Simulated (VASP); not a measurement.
# CuPt (R-3m) in VASP: a series of runs

The runs below take CuPt through single point, with r2SCAN.

All numbers are computed with VASP 6.6.1; they aren't measurements. Logs are shortened: lines on timing, memory, paths and dates and some standing lists are left out, and cuts for length are marked.

## Step 1: The cell of the first run

It takes space group R-3m (No. 166, trigonal). The conventional cell has a = 2.720 Å, b = 2.720 Å, c = 12.756 Å, α = 90.00°, β = 90.00°, γ = 120.00°. Cu (site symmetry -3m) has 6 Pt at 2.64 Å and 6 Cu at 2.72 Å within 3.5 Å. Pt (site symmetry -3m) has 6 Cu at 2.64 Å and 6 Pt at 2.72 Å within 3.5 Å.

## Step 2: Single point, r2SCAN

Input file POSCAR:

```
CuPt
1.0
    1.3597929181      0.7850768073      4.2519068992
   -1.3597929181      0.7850768073      4.2519068992
    0.0000000000     -1.5701536146      4.2519068993
Cu Pt
1 1
Direct
    0.0000000000      0.0000000000      0.0000000000
    0.5000000000      0.5000000000      0.5000000000
```

Input file INCAR.step1:

```
  PREC = Accurate
  ENCUT = 520
  ISMEAR = 0
  SIGMA = 0.1
  LREAL = F
  LASPH = T
  NELM = 60
  NBANDS = 18
  GGA = PE
  ALGO = Normal
  EDIFF = 1E-4
  LWAVE = T
  LCHARG = F
```

Input file INCAR.step2:

```
  PREC = Accurate
  ENCUT = 520
  EDIFF = 1E-6
  ISMEAR = 0
  SIGMA = 0.1
  LREAL = F
  LASPH = T
  NELM = 60
  ALGO = Normal
  ISIF = 2
  LWAVE = F
  LCHARG = F
  METAGGA = R2SCAN
  LMIXTAU = T
  NBANDS = 18
  ISTART = 1
```

Input file KPOINTS:

```
regular mesh
0
Gamma
  18 18 18
```

Potentials or basis: VASP PAW PBE potentials, release 64 (Cu, Pt).

Run with:

```bash
$ cat potpaw_PBE.64/Cu/POTCAR potpaw_PBE.64/Pt/POTCAR > POTCAR
$ cp INCAR.step1 INCAR
$ mpirun -np 1 vasp_std > vasp.out
$ cp INCAR.step2 INCAR
$ mpirun -np 1 vasp_std > vasp.out
```

OUTCAR:

```text
PREC = Accurate
   ENCUT = 520
   EDIFF = 1E-6
   ISMEAR = 0
   LREAL = F
   LASPH = T
   NELM = 60
   ISIF = 2
   METAGGA = R2SCAN
   ISTART = 1

 ion  position               nearest neighbor table
   1  0.000  0.000  0.000-   2 2.64   2 2.64   2 2.64   2 2.64   2 2.64   2 2.64
   2  0.500  0.500  0.500-   1 2.64   1 2.64   1 2.64   1 2.64   1 2.64   1 2.64

  LATTYP: Found a trigonal (rhomboedric) cell.
 ALAT       =     4.5325593932
 COS(alpha) =     0.8199933547

  Lattice vectors:

 A1 = (   1.3597929181,   0.7850768073,   4.2519068992)
 A2 = (  -1.3597929181,   0.7850768073,   4.2519068992)
 A3 = (   0.0000000000,  -1.5701536146,   4.2519068993)

Analysis of symmetry for initial positions (statically):
=====================================================================
 Subroutine PRICEL returns:
 Original cell was already a primitive cell.

 Routine SETGRP: Setting up the symmetry group for a
 trigonal (rhombohedral) supercell.

 Subroutine GETGRP returns: Found 12 space group operations
 (whereof 12 operations were pure point group operations)
 out of a pool of 12 trial point group operations.

The static configuration has the point symmetry D_3d.

Analysis of symmetry for dynamics (positions and initial velocities):
=====================================================================
 Subroutine PRICEL returns:
 Original cell was already a primitive cell.

 Routine SETGRP: Setting up the symmetry group for a
 trigonal (rhombohedral) supercell.

 Subroutine GETGRP returns: Found 12 space group operations
 (whereof 12 operations were pure point group operations)
 out of a pool of 12 trial point group operations.

The dynamic configuration has the point symmetry D_3d.

 Subroutine INISYM returns: Found 12 space group operations
 (whereof 12 operations are pure point group operations),
 and found     1 'primitive' translations

----------------------------------------------------------------------------------------

                                     Primitive cell

  volume of cell :      27.2345

  direct lattice vectors                    reciprocal lattice vectors
     1.359792918  0.785076807  4.251906899     0.367703048  0.212293453  0.078396198
    -1.359792918  0.785076807  4.251906899    -0.367703048  0.212293453  0.078396198
     0.000000000 -1.570153615  4.251906899     0.000000000 -0.424586907  0.078396198

  length of vectors
     4.532559393  4.532559393  4.532559393     0.431763831  0.431763831  0.431763831

  position of ions in fractional coordinates (direct lattice)
     0.000000000  0.000000000  0.000000000
     0.500000000  0.500000000  0.500000000

  ion indices of the primitive-cell ions
   primitive index   ion index
                 1           1
                 2           2

----------------------------------------------------------------------------------------

 KPOINTS: regular mesh

Automatic generation of k-mesh.
 Grid dimensions read from file:
 generate k-points for:   18   18   18

 Generating k-lattice:

  Cartesian coordinates                     Fractional coordinates (reciprocal lattice)
     0.020427947  0.011794081  0.004355344     0.055555556  0.000000000  0.000000000
    -0.020427947  0.011794081  0.004355344     0.000000000  0.055555556  0.000000000
     0.000000000 -0.023588161  0.004355344     0.000000000  0.000000000  0.055555556

  Length of vectors
     0.023986879  0.023986879  0.023986879

  Shift w.r.t. Gamma in fractional coordinates (k-lattice)
     0.000000000  0.000000000  0.000000000

 Subroutine IBZKPT returns following result:
 ===========================================

 Found    580 irreducible k-points:

 Following reciprocal coordinates:
            Coordinates               Weight
  0.000000  0.000000  0.000000      1.000000
  0.055556  0.000000  0.000000      6.000000
  0.111111  0.000000  0.000000      6.000000
  0.166667  0.000000 -0.000000      6.000000
  0.222222  0.000000 -0.000000      6.000000
  0.277778  0.000000  0.000000      6.000000
[... 16 lines left out ...]
 -0.277778  0.055556  0.000000     12.000000
 -0.222222  0.055556  0.000000     12.000000
 [... further k-points ...]
   k-points           NKPTS =    580   k-points in BZ     NKDIM =    580   number of bands    NBANDS=     18
   number of dos      NEDOS =    301   number of ions     NIONS =      2
   total plane-waves  NPLWV =  46656
   dimension x,y,z NGX =    36 NGY =   36 NGZ =   36
   dimension x,y,z NGXF=    72 NGYF=   72 NGZF=   72
   ions per type =               1   1
   NGX,Y,Z   is equivalent  to a cutoff of  13.20, 13.20, 13.20 a.u.
   NGXF,Y,Z  is equivalent  to a cutoff of  26.41, 26.41, 26.41 a.u.
 SYSTEM =  unknown system
   PREC   = accura    normal or accurate (medium, high low for compatibility)
   ISTART =      1    job   : 0-new  1-cont  2-samecut
   ICHARG =      0    charge: 1-file 2-atom 10-const
   ISPIN  =      1    spin polarized calculation?
   LNONCOLLINEAR =      F non collinear calculations
   LSORBIT =      F    spin-orbit coupling
   LASPH  =      T    aspherical Exc in radial PAW
   ENCUT  =  520.0 eV  38.22 Ry    6.18 a.u.   8.43  8.43  8.43*2*pi/ulx,y,z
   NELM   =     60;   NELMIN=  2; NELMDL=  0     # of ELM steps
   EDIFF  = 0.1E-05   stopping-criterion for ELM
   LREAL  =      F    real-space projection
[... 7 lines left out ...]
   TEBEG  =    0.0;   TEEND  =   0.0 temperature during run
   PSTRESS=    0.0 pullay stress
   NELECT =      21.0000    total number of electrons
   NUPDOWN=      -1.0000    fix difference up-down
   EMIN   =  10.00;   EMAX   =-10.00  energy-range for DOS
   EFERMI =   0.00;   METHOD = LEGACY
   ISMEAR =     0;   SIGMA  =   0.10  broadening in eV -4-tet -1-fermi 0-gaus
   EFERMI_NEDOS =   21; number of points for ismear=-14 and -15
   IALGO  =     38    algorithm
   IMIX   =      4    mixing-type and parameters
     AMIX     =   0.40;   BMIX     =  1.00
     AMIX_MAG =   1.60;   BMIX_MAG =  1.00
  volume/ion in A,a.u.               =      13.62        91.89
  Fermi-wavevector in a.u.,A,eV,Ry     =   1.501209  2.836875 30.662495  2.253630
  Thomas-Fermi vector in A             =   2.612610
   LORBIT       =      0    0 simple, 1 ext, 2 COOP (PROOUT), +10 PAW based schemes
   METAGGA = R2SCAN    functional components
   LHFCALC =     F    Hartree Fock is set to
   AEXX    =    0.0000 exact exchange contribution
   IVDW    =     0    specifies the selected vdW correction
   LEPSILON=     F    determine dielectric tensor
   LRPA    =     F    only Hartree local field effects (RPA)
 non-spin polarized calculation
 Gauss-broadening in eV      SIGMA  =   0.10
  energy-cutoff  :      520.00
  volume of cell :       27.23
 maximum number of plane-waves:       746
 NGX is ok and might be reduce to    36
   NGX = 17   NGY = 17   NGZ = 17

 number of electron      21.0000000 magnetization

 Free energy of the ion-electron system (eV)
  ---------------------------------------------------
  ext. energy  EPLUGINS =         0.00000000
  ---------------------------------------------------
  free energy    TOTEN  =       -62.70284500 eV

  energy without entropy =      -62.69622770  energy(sigma->0) =      -62.69953635

 E-fermi :   9.1198     XC(G=0): -14.0817

 val. band max:        9.1193457768   @ k =   0.3889   0.2778  -0.0000
 cond. band min:       9.1219379313   @ k =  -0.3889   0.3889   0.3889
 fundamental gap:      0.0025921545
 Fermi energy:         9.1197888427

 k-point     1 :       0.0000    0.0000    0.0000
  band No.  band energies     occupation
      1      -0.8367      2.00000
      2       2.7071      2.00000
      3       5.3030      2.00000
      4       5.3030      2.00000
      5       6.2327      2.00000
      6       6.2327      2.00000
[... 10 lines left out ...]
     17      28.7255      0.00000
     18      32.9233      0.00000

 k-point     2 :       0.0556    0.0000    0.0000
  band No.  band energies     occupation
      1      -0.7184      2.00000
      2       2.7885      2.00000
      3       5.2391      2.00000
      4       5.3848      2.00000
      5       6.1789      2.00000
      6       6.2538      2.00000
[... 10 lines left out ...]
     17      28.5529      0.00000
     18      32.0931      0.00000

 k-point     3 :       0.1111    0.0000    0.0000
  band No.  band energies     occupation
      1      -0.3720      2.00000
      2       3.0219      2.00000
      3       5.0681      2.00000
      4       5.6191      2.00000
      5       5.9981      2.00000
      6       6.3168      2.00000
[... 10 lines left out ...]
     17      28.2453      0.00000
     18      30.6038      0.00000

 k-point     4 :       0.1667    0.0000   -0.0000
  band No.  band energies     occupation
      1       0.1750      2.00000
      2       3.3594      2.00000
      3       4.8647      2.00000
      4       5.6526      2.00000
      5       5.9618      2.00000
      6       6.4275      2.00000
[... 10 lines left out ...]
     17      27.9121      0.00000
     18      29.2995      0.00000

 k-point     5 :       0.2222    0.0000   -0.0000
  band No.  band energies     occupation
      1       0.8679      2.00000
      2       3.6498      2.00000
      3       4.8064      2.00000
      4       5.2052      2.00000
      5       6.2896      2.00000
      6       6.4031      2.00000
[... 10 lines left out ...]
     17      27.3435      0.00000
     18      29.2797      0.00000

 k-point     6 :       0.2778    0.0000    0.0000
  band No.  band energies     occupation
      1       1.6004      2.00000
      2       3.7120      2.00000
      3       4.7354      2.00000
      4       5.1510      2.00000
      5       6.1998      2.00000
      6       6.4828      2.00000
[... 307 lines left out ...]
 k-point    21 :      -0.3889    0.0556    0.0000
  band No.  band energies     occupation
      1       2.4703      2.00000
      2       3.8276      2.00000
      3       4.6547      2.00000
      4       5.8053      2.00000
      5       5.9206      2.00000
      6       6.2333      2.00000
[... 10 lines left out ...]
     17      25.3143      0.00000
     18      26.7234      0.00000

 k-point    22 :      -0.3333    0.0556    0.0000
  band No.  band energies     occupation
      1       2.3817      2.00000
      2       3.8848      2.00000
      3       4.3146      2.00000
      4       5.6794      2.00000
      5       6.0516      2.00000
      6       6.2124      2.00000
[... 10 lines left out ...]
     17      26.1147      0.00000
     18      27.5636      0.00000

 k-point    23 :      -0.2778    0.0556    0.0000
  band No.  band energies     occupation
      1       1.9722      2.00000
      2       3.7781      2.00000
      3       4.4963      2.00000
      4       5.2933      2.00000
      5       6.1684      2.00000
      6       6.2847      2.00000
[... 10 lines left out ...]
     17      26.9645      0.00000
     18      28.3735      0.00000

 k-point    24 :      -0.2222    0.0556    0.0000
  band No.  band energies     occupation
      1       1.2836      2.00000
      2       3.7733      2.00000
      3       4.7772      2.00000
      4       4.9738      2.00000
      5       6.2968      2.00000
      6       6.3223      2.00000
[... 10 lines left out ...]
     17      27.7082      0.00000
     18      28.9394      0.00000

 [... further k-points ...]

------------------------ aborting loop because EDIFF is reached ----------------------------------------

  FORCE on cell =-STRESS in cart. coord.  units (eV):
  Direction    XX          YY          ZZ          XY          YZ          ZX
  --------------------------------------------------------------------------------------
  -------------------------------------------------------------------------------------
  Total        0.1079536      0.1079536      0.1307250      0.0000000     -0.0000000      0.0000000
  in kB        6.3507915      6.3507915      7.6904084      0.0000000     -0.0000000      0.0000000
  external PRESSURE =       6.7973304 kB  Pullay stress =       0.0000000 kB

 VOLUME and BASIS-vectors are now :
 -----------------------------------------------------------------------------
  energy-cutoff  :      520.00
  volume of cell :       27.23
      direct lattice vectors                 reciprocal lattice vectors
     1.359792918  0.785076807  4.251906899     0.367703048  0.212293453  0.078396198
    -1.359792918  0.785076807  4.251906899    -0.367703048  0.212293453  0.078396198
     0.000000000 -1.570153615  4.251906899     0.000000000 -0.424586907  0.078396198

 POSITION                                       TOTAL-FORCE (eV/Angst)
 -----------------------------------------------------------------------------------
      0.00000      0.00000      0.00000         0.000000     -0.000000     -0.000000
      0.00000      0.00000      6.37786         0.000000      0.000000      0.000000
 -----------------------------------------------------------------------------------
    total drift:                                0.000000      0.000000      0.000000

  FREE ENERGIE OF THE ION-ELECTRON SYSTEM (eV)
  ---------------------------------------------------
  free  energy   TOTEN  =       -62.7028449960 eV

  energy  without entropy=      -62.6962277037  energy(sigma->0) =      -62.69953635
```

Run time: 18 min. Hardware: 1 thread of Intel Xeon 6975P-C (Granite Rapids), shared host; peak memory 0.46 GiB.

What came out:

```
Free energy            : -62.7028 eV
Pressure               : 0.7 GPa
Band gap on the k mesh : zero (an odd number of electrons rules out a gap without spin polarisation)
```

Levels at points of the mesh, in eV from the Fermi level:
| k point | band 7 | band 8 | band 9 | band 10 | band 11 | band 12 | band 13 | band 14 | band 15 | band 16 |
| --- | --- | --- | --- | --- | --- | --- | --- | --- | --- | --- |
| (0.00, 0.00, 0.00) | -2.68 | -1.84 | -1.84 | -0.42 | -0.42 | 0.00 | 6.18 | 16.25 | 19.34 | 19.61 |
| (0.50, 0.00, 0.00) | -2.19 | -2.04 | -1.49 | 0.50 | 1.04 | 3.63 | 6.80 | 9.24 | 12.48 | 16.00 |
| (0.50, 0.50, 0.00) | -1.17 | -0.55 | -0.54 | -0.21 | 0.53 | 2.00 | 5.51 | 8.98 | 12.11 | 13.07 |
| (0.50, 0.50, 0.50) | -2.50 | -2.50 | -1.97 | -1.97 | -1.15 | -1.15 | 12.99 | 16.55 | 16.71 | 21.75 |

Caveat: the PAW data sets were made with another functional, which shifts forces and pressure a little; spin-orbit coupling is left out, which moves the levels of the heavy elements.

## Step 3: Single point, r2SCAN (14.03 Å³/atom)

This run uses another cell than the first one, of 14.03 Å³/atom.

Input file POSCAR:

```
CuPt
1.0
    1.3726690224      0.7925108296      4.2976877201
   -1.3726690224      0.7925108296      4.2976877201
    0.0000000000     -1.5850216592      4.2976877201
Cu Pt
1 1
Direct
    0.0000000000      0.0000000000      0.0000000000
    0.5000000000      0.5000000000      0.5000000000
```

Input file INCAR.step1:

```
SYSTEM = CuPt
PREC     = Accurate       ! precision mode
ENCUT    = 520            ! plane-wave cutoff, eV
ISMEAR   = 0              ! smearing method
SIGMA    = 0.1            ! smearing width, eV
LREAL    = .FALSE.        ! projectors in reciprocal space
LASPH    = .TRUE.         ! aspherical terms in the spheres
NELM     = 80             ! most SCF steps
NBANDS   = 18             ! bands
GGA      = PE             ! functional
ALGO     = Normal         ! electronic algorithm
EDIFF    = 1E-4           ! SCF threshold, eV
LWAVE    = .TRUE.         ! write WAVECAR
LCHARG   = .FALSE.        ! write CHGCAR
```

Input file INCAR.step2:

```
SYSTEM = CuPt
PREC     = Accurate       ! precision mode
ENCUT    = 520            ! plane-wave cutoff, eV
EDIFF    = 1E-6           ! SCF threshold, eV
ISMEAR   = 0              ! smearing method
SIGMA    = 0.1            ! smearing width, eV
LREAL    = .FALSE.        ! projectors in reciprocal space
LASPH    = .TRUE.         ! aspherical terms in the spheres
NELM     = 80             ! most SCF steps
ALGO     = Normal         ! electronic algorithm
ISIF     = 2              ! what is computed and relaxed
LWAVE    = .FALSE.        ! write WAVECAR
LCHARG   = .FALSE.        ! write CHGCAR
METAGGA  = R2SCAN         ! meta-GGA
LMIXTAU  = .TRUE.       
NBANDS   = 18             ! bands
ISTART   = 1
```

Input file KPOINTS:

```
regular mesh
0
G
  18 18 18
  0 0 0
```

Potentials or basis: VASP PAW PBE potentials, release 64 (Cu, Pt).

Run with:

```bash
$ cat potpaw_PBE.64/Cu/POTCAR potpaw_PBE.64/Pt/POTCAR > POTCAR
$ cp INCAR.step1 INCAR
$ mpirun -np 1 vasp_std > vasp.out
$ cp INCAR.step2 INCAR
$ mpirun -np 1 vasp_std > vasp.out
```

Wall time 24 min (1 thread of Intel Xeon 6975P-C (Granite Rapids), shared host); peak memory 0.47 GiB.

It converged, with:

| Item | Value |
| --- | --- |
| Free energy | -62.6910 eV |
| Pressure | -5.4 GPa |
| Band gap on the k mesh | zero (an odd number of electrons rules out a gap without spin polarisation) |

Stress tensor (GPa, compression positive):
```
-5.43  0.00  0.00
 0.00 -5.43  0.00
 0.00  0.00 -5.19
```

Levels at points of the mesh, in eV from the Fermi level:
```csv
k point,band 9,band 10,band 11,band 12,band 13,band 14
"(0.00, 0.00, 0.00)",-1.77,-0.41,-0.41,0.09,5.95,16.28
"(0.50, 0.00, 0.00)",-1.44,0.47,1.03,3.53,6.68,9.00
"(0.50, 0.50, 0.00)",-0.42,-0.22,0.50,2.04,5.32,8.70
"(0.50, 0.50, 0.50)",-1.89,-1.89,-1.11,-1.11,12.80,16.16
```

Caveat: the cell stands under tension; the PAW data sets were made with another functional, which shifts forces and pressure a little; spin-orbit coupling is left out, which moves the levels of the heavy elements.
